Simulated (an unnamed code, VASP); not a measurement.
# Cross-check of LiBH4 between VASP and the unnamed code, part 2 of 3

Aim: how closely do two programs agree when they are given the same cell, functional and k mesh?  The structure shown is the end of the unnamed-code relaxation below.

VASP 6.6.1 and the unnamed code.

So far: Starting point; the unnamed code: relaxation, PBEsol with D3(BJ).

## (3) VASP: single point, PBEsol with D3(BJ)

Level of this step: PBEsol with D3(BJ); plane waves and PAW (Li_sv, B, H) (VASP).

The same cell, functional and mesh now go to VASP, with its own data sets and cutoff.

Lines of VASP's logs that name or quote its potential files are left out.

File INCAR:

```
SYSTEM = LiBH4
PREC = Accurate
ENCUT = 650
EDIFF = 1E-06
NELM = 100
ISMEAR = 0
SIGMA = 0.01
LREAL = Auto
ALGO = Fast
GGA = PS
IVDW = 12
NBANDS = 44
LORBIT = 11
LWAVE = .FALSE.
LCHARG = .FALSE.
KPAR = 2
NCORE = 2
ISIF = 2
```

File POSCAR:

```
LiBH4
1.0
    8.5174829132      0.0000000000      0.0000000000
    0.0000000000      4.2324111339      0.0000000000
    0.0000000000      0.0000000000      5.0079276492
Li B H
4 4 16
Direct
    0.8551790029      0.7500000000      0.9607247639
    0.3551790029      0.7500000000      0.5392752361
    0.1448209971      0.2500000000      0.0392752361
    0.6448209971      0.2500000000      0.4607247639
    0.3871154222      0.2500000000      0.2890423638
    0.8871154222      0.2500000000      0.2109576362
    0.6128845778      0.7500000000      0.7109576362
    0.1128845778      0.7500000000      0.7890423638
    0.3125060133      0.4871550734      0.2265054928
    0.8125060133      0.0128449266      0.2734945072
    0.6874939867      0.9871550734      0.7734945072
    0.1874939867      0.5128449266      0.7265054928
    0.6874939867      0.5128449266      0.7734945072
    0.1874939867      0.9871550734      0.7265054928
    0.3125060133      0.0128449266      0.2265054928
    0.8125060133      0.4871550734      0.2734945072
    0.5094667300      0.2500000000      0.1617480383
    0.0094667300      0.2500000000      0.3382519617
    0.4905332700      0.7500000000      0.8382519617
    0.9905332700      0.7500000000      0.6617480383
    0.4074538870      0.2500000000      0.5330123899
    0.9074538870      0.2500000000      0.9669876101
    0.5925461130      0.7500000000      0.4669876101
    0.0925461130      0.7500000000      0.0330123899
```

File KPOINTS:

```
Automatic mesh
0
Gamma
2 4 3
0 0 0
```

The projector-augmented-wave data sets are Li_sv, B and H (PBE family, release 64).

The run is started by

```
$ mpirun -np 4 vasp_std
```

Numbers of over 12 decimals in the logs are rounded to 6 here.

Output:

```text
[banner, memory and clock lines left out]
running    4 mpi-ranks, on    1 nodes
 distrk:  each k-point on    2 cores,    2 groups
 distr:  one band on    2 cores,    1 groups

 POSCAR found type information on POSCAR LiB H
 POSCAR found :  3 types and      24 ions
|                                                                             |
|               ----> ADVICE to this user running VASP <----                  |
|                                                                             |
|     You enforced a specific xc type in the INCAR file but a different       |
|     [... a line on the potential file left out ...]
|     I HOPE YOU KNOW WHAT YOU ARE DOING!                                     |
|                                                                             |

 LDA part: xc-table for (Slater+PW92), standard interpolation
 POSCAR, INCAR and KPOINTS ok, starting setup
 FFT: planning ... GRIDC
 FFT: planning ... GRID_SOFT
 FFT: planning ... GRID
 WAVECAR not read
 entering main loop
       N       E                     dE             d eps       ncg     rms          rms(c)
DAV:   1     0.155746878591E+03    0.15575E+03   -0.17752E+04  1056   0.997E+02
DAV:   2    -0.785001851457E+02   -0.23425E+03   -0.21951E+03  1176   0.236E+02
DAV:   3    -0.103232609213E+03   -0.24732E+02   -0.24481E+02  1580   0.586E+01
DAV:   4    -0.105420357948E+03   -0.21877E+01   -0.21587E+01  1624   0.158E+01
DAV:   5    -0.105553412490E+03   -0.13305E+00   -0.13303E+00  1456   0.319E+00    0.145E+01
RMM:   6    -0.978277312013E+02    0.77257E+01   -0.59647E+00  1225   0.595E+00    0.752E+00
RMM:   7    -0.963277944648E+02    0.14999E+01   -0.34054E+00  1388   0.476E+00    0.247E+00
RMM:   8    -0.962591048006E+02    0.68690E-01   -0.29844E-01  1635   0.220E+00    0.317E-01
RMM:   9    -0.962681347344E+02   -0.90299E-02   -0.59298E-02  1779   0.938E-01    0.253E-01
RMM:  10    -0.962701855094E+02   -0.20508E-02   -0.16938E-02  1801   0.481E-01    0.904E-02
RMM:  11    -0.962707820086E+02   -0.59650E-03   -0.80079E-03  1830   0.306E-01    0.471E-02
RMM:  12    -0.962713089517E+02   -0.52694E-03   -0.40211E-03  1891   0.199E-01    0.472E-02
RMM:  13    -0.962716212054E+02   -0.31225E-03   -0.22773E-03  1893   0.139E-01    0.665E-02
RMM:  14    -0.962717193381E+02   -0.98133E-04   -0.12103E-03  1778   0.106E-01    0.293E-02
WARNING in EDDRMM: call to ZHEGV failed, returncode =   8  4     39
RMM:  15    -0.962717967334E+02   -0.77395E-04   -0.58352E-04  1844   0.736E-02    0.308E-02
RMM:  16    -0.962718341749E+02   -0.37442E-04   -0.30262E-04  1848   0.528E-02    0.278E-02
RMM:  17    -0.962718540847E+02   -0.19910E-04   -0.15692E-04  1749   0.378E-02    0.285E-02
WARNING in EDDRMM: call to ZHEGV failed, returncode =   8  4     31
RMM:  18    -0.962718660755E+02   -0.11991E-04   -0.79969E-05  1709   0.271E-02    0.332E-02
RMM:  19    -0.962718637124E+02    0.23631E-05   -0.37959E-05  1737   0.211E-02    0.184E-02
RMM:  20    -0.962718624223E+02    0.12901E-05   -0.21299E-05  1770   0.169E-02    0.631E-03
RMM:  21    -0.962718625422E+02   -0.11993E-06   -0.11203E-05  1700   0.123E-02    0.175E-03
RMM:  22    -0.962718629814E+02   -0.43916E-06   -0.55158E-06  1453   0.873E-03
   1 F= -.97787495E+02 E0= -.97787495E+02  d E =-.253718E-32
```

OUTCAR, selected parts (step 3):

```text
ion  position               nearest neighbor table
   1  0.855  0.750  0.961-   8 2.36
   2  0.355  0.750  0.539-   7 2.36
   3  0.145  0.250  0.039-   6 2.36
   4  0.645  0.250  0.461-   5 2.36
   5  0.387  0.250  0.289-  17 1.22  15 1.23   9 1.23  21 1.23   4 2.36
   6  0.887  0.250  0.211-  18 1.22  16 1.23  10 1.23  22 1.23   3 2.36
   7  0.613  0.750  0.711-  19 1.22  13 1.23  11 1.23  23 1.23   2 2.36
   8  0.113  0.750  0.789-  20 1.22  14 1.23  12 1.23  24 1.23   1 2.36
   9  0.313  0.487  0.227-   5 1.23
  10  0.813  0.013  0.273-   6 1.23
  11  0.687  0.987  0.773-   7 1.23
  12  0.187  0.513  0.727-   8 1.23
  13  0.687  0.513  0.773-   7 1.23
  14  0.187  0.987  0.727-   8 1.23
  15  0.313  0.013  0.227-   5 1.23
  16  0.813  0.487  0.273-   6 1.23
  17  0.509  0.250  0.162-   5 1.22
  18  0.009  0.250  0.338-   6 1.22
  19  0.491  0.750  0.838-   7 1.22
  20  0.991  0.750  0.662-   8 1.22
  21  0.407  0.250  0.533-   5 1.23
  22  0.907  0.250  0.967-   6 1.23
  23  0.593  0.750  0.467-   7 1.23
  24  0.093  0.750  0.033-   8 1.23

  LATTYP: Found a simple orthorhombic cell.
 ALAT       =     4.2324111339
 B/A-ratio  =     1.1832327935
 C/A-ratio  =     2.0124422330

 Subroutine GETGRP returns: Found  8 space group operations
 (whereof  2 operations were pure point group operations)

The static configuration has the point symmetry S_2 .
 The point group associated with its full space group is D_2h.

 Found     12 irreducible k-points:

   k-points           NKPTS =     12   k-points in BZ     NKDIM =     12   number of bands    NBANDS=     44

   dimension x,y,z NGX =    72 NGY =   36 NGZ =   42
   dimension x,y,z NGXF=   144 NGYF=   72 NGZF=   84

   ENCUT  =  650.0 eV  47.77 Ry    6.91 a.u.  17.71  8.80 10.41*2*pi/ulx,y,z

   NELECT =      40.0000    total number of electrons

 k-points in reciprocal lattice and weights: Automatic mesh
   0.00000000  0.00000000  0.00000000       0.042
   0.50000000  0.00000000  0.00000000       0.042
   0.00000000  0.25000000  0.00000000       0.083
   0.50000000  0.25000000  0.00000000       0.083
   0.00000000  0.50000000  0.00000000       0.042
   0.50000000  0.50000000  0.00000000       0.042
   0.00000000  0.00000000  0.33333333       0.083
   0.50000000  0.00000000  0.33333333       0.083
   0.00000000  0.25000000  0.33333333       0.167
   0.50000000  0.25000000  0.33333333       0.167
   0.00000000  0.50000000  0.33333333       0.083
   0.50000000  0.50000000  0.33333333       0.083

 average (electrostatic) potential at core
       1 -64.2479       2 -64.2479       3 -64.2479       4 -64.2479       5 -30.8659
       6 -30.8659       7 -30.8659       8 -30.8659       9 -35.8028      10 -35.8028
      11 -35.8028      12 -35.8028      13 -35.8028      14 -35.8028      15 -35.8028
      16 -35.8028      17 -35.3140      18 -35.3140      19 -35.3140      20 -35.3140
      21 -35.8444      22 -35.8444      23 -35.8444      24 -35.8444

 E-fermi :  -2.5500

 k-point     1 :       0.0000    0.0000    0.0000
  band No.  band energies     occupation
    ...
     16      -3.5753      2.00000
     17      -2.9537      2.00000
     18      -2.9424      2.00000
     19      -2.8482      2.00000
     20      -2.6316      2.00000
     21       2.7761      0.00000
     22       4.4705      0.00000
     23       4.5718      0.00000
     24       4.7097      0.00000
     25       4.8166      0.00000
    ...

 k-point     2 :       0.5000    0.0000    0.0000
  band No.  band energies     occupation
    ...
     16      -3.4364      2.00000
     17      -3.2493      2.00000
     18      -3.2493      2.00000
     19      -2.7475      2.00000
     20      -2.7475      2.00000
     21       3.4573      0.00000
     22       3.4573      0.00000
     23       4.9647      0.00000
     24       4.9647      0.00000
     25       5.4268      0.00000
    ...

 k-point     3 :       0.0000    0.2500    0.0000
  band No.  band energies     occupation
    ...
     16      -3.4967      2.00000
     17      -3.4455      2.00000
     18      -3.1753      2.00000
     19      -2.8739      2.00000
     20      -2.8512      2.00000
     21       3.4654      0.00000
     22       4.0685      0.00000
     23       4.4504      0.00000
     24       4.9541      0.00000
     25       5.0368      0.00000
    ...

 Edisp (eV)   -1.51563

  Total      -0.00666    -0.02912    -0.08067     0.00000     0.00000     0.00000
  in kB      -0.05911    -0.25841    -0.71592     0.00000     0.00000     0.00000
  external pressure =       -0.34 kB  Pullay stress =        0.00 kB

  energy-cutoff  :      650.00
  volume of cell :      180.53
      direct lattice vectors                 reciprocal lattice vectors
     8.517482913  0.000000000  0.000000000     0.117405577  0.000000000  0.000000000
     0.000000000  4.232411134  0.000000000     0.000000000  0.236271942  0.000000000
     0.000000000  0.000000000  5.007927649     0.000000000  0.000000000  0.199683396

 POSITION                                       TOTAL-FORCE (eV/Angst)
 -----------------------------------------------------------------------------------
      7.28397      3.17431      4.81124        -0.001604      0.000000     -0.000077
      3.02523      3.17431      2.70065        -0.001604      0.000000      0.000077
      1.23351      1.05810      0.19669         0.001604      0.000000      0.000077
      5.49225      1.05810      2.30728         0.001604      0.000000     -0.000077
      3.29725      1.05810      1.44750        -0.001506      0.000000      0.004317
      7.55599      1.05810      1.05646        -0.001506      0.000000     -0.004317
      5.22023      3.17431      3.56042         0.001506      0.000000     -0.004317
      0.96149      3.17431      3.95147         0.001506      0.000000      0.004317
      2.66176      2.06184      1.13432        -0.004072      0.006316     -0.002579
      6.92051      0.05437      1.36964        -0.004072     -0.006316      0.002579
      5.85572      4.17805      3.87360         0.004072      0.006316      0.002579
      1.59698      2.17057      3.63829         0.004072     -0.006316     -0.002579
      5.85572      2.17057      3.87360         0.004072     -0.006316      0.002579
      1.59698      4.17805      3.63829         0.004072      0.006316     -0.002579
      2.66176      0.05437      1.13432        -0.004072     -0.006316     -0.002579
      6.92051      2.06184      1.36964        -0.004072      0.006316      0.002579
      4.33937      1.05810      0.81002         0.008121      0.000000     -0.004353
      0.08063      1.05810      1.69394         0.008121      0.000000      0.004353
      4.17811      3.17431      4.19791        -0.008121      0.000000      0.004353
      8.43685      3.17431      3.31399        -0.008121      0.000000     -0.004353
      3.47048      1.05810      2.66929         0.001493      0.000000      0.003752
      7.72922      1.05810      4.84260         0.001493      0.000000     -0.003752
      5.04700      3.17431      2.33864        -0.001493      0.000000     -0.003752
      0.78826      3.17431      0.16532        -0.001493      0.000000      0.003752
 -----------------------------------------------------------------------------------
    total drift:                                0.000000     -0.000000      0.000000

  FREE ENERGIE OF THE ION-ELECTRON SYSTEM (eV)
  ---------------------------------------------------
  free  energy   TOTEN  =       -97.7874950553 eV

  energy  without entropy=      -97.7874950553  energy(sigma->0) =      -97.78749506

 total charge
# of ion       s       p       d       tot
------------------------------------------
    1        2.016   0.053   0.000   2.069
    2        2.016   0.053   0.000   2.069
    3        2.016   0.053   0.000   2.069
    4        2.016   0.053   0.000   2.069
    5        0.691   1.422   0.000   2.113
    6        0.691   1.422   0.000   2.113
    7        0.691   1.422   0.000   2.113
    8        0.691   1.422   0.000   2.113
    9        0.604   0.019   0.000   0.623
   10        0.604   0.019   0.000   0.623
   11        0.604   0.019   0.000   0.623
   12        0.604   0.019   0.000   0.623
   13        0.604   0.019   0.000   0.623
   14        0.604   0.019   0.000   0.623
   15        0.604   0.019   0.000   0.623
   16        0.604   0.019   0.000   0.623
   17        0.601   0.019   0.000   0.620
   18        0.601   0.019   0.000   0.620
   19        0.601   0.019   0.000   0.620
   20        0.601   0.019   0.000   0.620
   21        0.598   0.019   0.000   0.617
   22        0.598   0.019   0.000   0.617
   23        0.598   0.019   0.000   0.617
   24        0.598   0.019   0.000   0.617
--------------------------------------------------
tot         20.455   6.209   0.000  26.664

[... 3 further parts left out ...]
```

The run ends at a pressure of -0.03 GPa, with forces up to 0.0092 eV/Å.

## (4) Side by side

Known differences besides the PAW data sets themselves: fixed occupations in the unnamed code, narrow Gaussian smearing in VASP; the cutoff is 420 eV in the unnamed code and 650 eV in VASP (PREC = Accurate, projectors in real space); the unnamed code makes its cores anew for this functional, VASP keeps those of its PBE data sets; VASP leaves aspherical gradient terms in its spheres out (LASPH is not set), the unnamed code keeps them; the unnamed code's pressure holds a Pulay correction, VASP's none. Total energies have different zeros and are not compared.

The two programs side by side:

```csv
quantity,unnamed code,VASP,difference
pressure (GPa),-0.02,-0.03,+0.02
gap on the k mesh (eV),5.408,5.408,+0.001
```

At this near-relaxed geometry the largest component of a force difference is 11 meV/Å.

## (5) Looking for the cause

How far does this hang on the set-up? Further runs change one program's set-up at a time, as the table lists.

```csv
run,difference in gap on the k mesh (eV)
as above,6.8e-4
"VASP with the data sets Li_sv_GW, B_GW and H_GW and a cutoff of 700 eV",6.8e-4
"VASP with the data sets Li_sv, B_h and H_h and a cutoff of 1120 eV",-8.2e-4
```

## (6) the unnamed code: relaxation, r2SCAN

This run makes the geometry at which the two programs are then compared. The cell compared in this pair holds 206.40 Å³, against 180.53 Å³ for the pair before.

The structure compared here is the end of the unnamed-code relaxation.

File input.yaml:

```yaml
crystal:
  lattice:
    - [8.49144614, 0.0, 0.0]
    - [0.0, 4.31741765, 0.0]
    - [0.0, 0.0, 5.7109658]
  atoms:
    - { symbol: Li, position: [0.85447542, 0.75, 0.91973945] }
    - { symbol: Li, position: [0.35447542, 0.75, 0.58026055] }
    - { symbol: Li, position: [0.14552458, 0.25, 0.08026055] }
    - { symbol: Li, position: [0.64552458, 0.25, 0.41973945] }
    - { symbol: B, position: [0.36306075, 0.25, 0.34745546] }
    - { symbol: B, position: [0.86306075, 0.25, 0.15254454] }
    - { symbol: B, position: [0.63693925, 0.75, 0.65254454] }
    - { symbol: B, position: [0.13693925, 0.75, 0.84745546] }
    - { symbol: H, position: [0.28131952, 0.47926711, 0.31852877] }
    - { symbol: H, position: [0.78131952, 0.02073289, 0.18147123] }
    - { symbol: H, position: [0.71868048, 0.97926711, 0.68147123] }
    - { symbol: H, position: [0.21868048, 0.52073289, 0.81852877] }
    - { symbol: H, position: [0.71868048, 0.52073289, 0.68147123] }
    - { symbol: H, position: [0.21868048, 0.97926711, 0.81852877] }
    - { symbol: H, position: [0.28131952, 0.02073289, 0.31852877] }
    - { symbol: H, position: [0.78131952, 0.47926711, 0.18147123] }
    - { symbol: H, position: [0.46875141, 0.25, 0.20368014] }
    - { symbol: H, position: [0.96875141, 0.25, 0.29631986] }
    - { symbol: H, position: [0.53124859, 0.75, 0.79631986] }
    - { symbol: H, position: [0.03124859, 0.75, 0.70368014] }
    - { symbol: H, position: [0.41201808, 0.25, 0.54853044] }
    - { symbol: H, position: [0.91201808, 0.25, 0.95146956] }
    - { symbol: H, position: [0.58798192, 0.75, 0.45146956] }
    - { symbol: H, position: [0.08798192, 0.75, 0.04853044] }
kpoints:
  mp_grid: { grid: [2, 4, 3] }
scf:
  occupations: { method: fixed }
hamiltonian:
  xc: r2scan
relax:
  f_tol: 0.01
  max_steps: 90
  cell: {}
output:
  forces: true
  write_density: true
  write_potential: true
  elf: true
  volumetric_format: npy
```

The run is started by

```
$ dft run input.yaml --threads 8 --pin off --max-ram 16384MiB --backend cpu --events-out ev --progress --plain --runs-dir out
```

Output:

```text
[...]
Crystal: 24 atoms, lattice volume = 209.370 Å³
Basis set: ecut = 500 eV, 5293 PW (Γ), exchange–correlation on 256×128×180 points (64 copies of the dense FFT grid, shifted against one another)
Bands: 44, of which v1, the nominal top of the filled ones, is band 20 counted from 1 (19 counted from 0)
Symmetry: 8 space group operations
[...]
k-points: 12 of 24
[...]
- { symbol: H, position: [0.707965, 0.522197, 0.702659] }
    - { symbol: H, position: [0.207965, 0.977803, 0.797341] }
    - { symbol: H, position: [0.292035, 0.022197, 0.297341] }
    - { symbol: H, position: [0.792035, 0.477803, 0.202659] }
[...]
- { symbol: H, position: [0.414480, 0.25, 0.544771] }
    - { symbol: H, position: [0.914480, 0.25, 0.955229] }
    - { symbol: H, position: [0.585520, 0.750000, 0.455229] }
    - { symbol: H, position: [0.085520, 0.750000, 0.044771] }
[key lines of the parts left out:]
SCF converged after 4 iterations
Free energy (F): -1710.841031 eV
Fermi energy:    -2.933486 eV
P = ⅓ Tr σ = -0.0187 GPa (-0.187 kbar)
```

Elapsed: 31 s, on 8 threads of Arm Neoverse N1, shared host; peak memory 1.2 GiB.

[end of part 2 of 3]

[Lines on the potential files, build, host, timing and source positions are cut from VASP's logs without a mark.]

[Logs are printed without paths, hosts, clocks, repeated set-up lines and the standing remarks that a program may print on its own settings, such as how far it seeks lower states.]

[Hosts, paths, dates, database ids (printed as entryN), source tags and the programs' standing remarks are cut or masked in the printed files.]
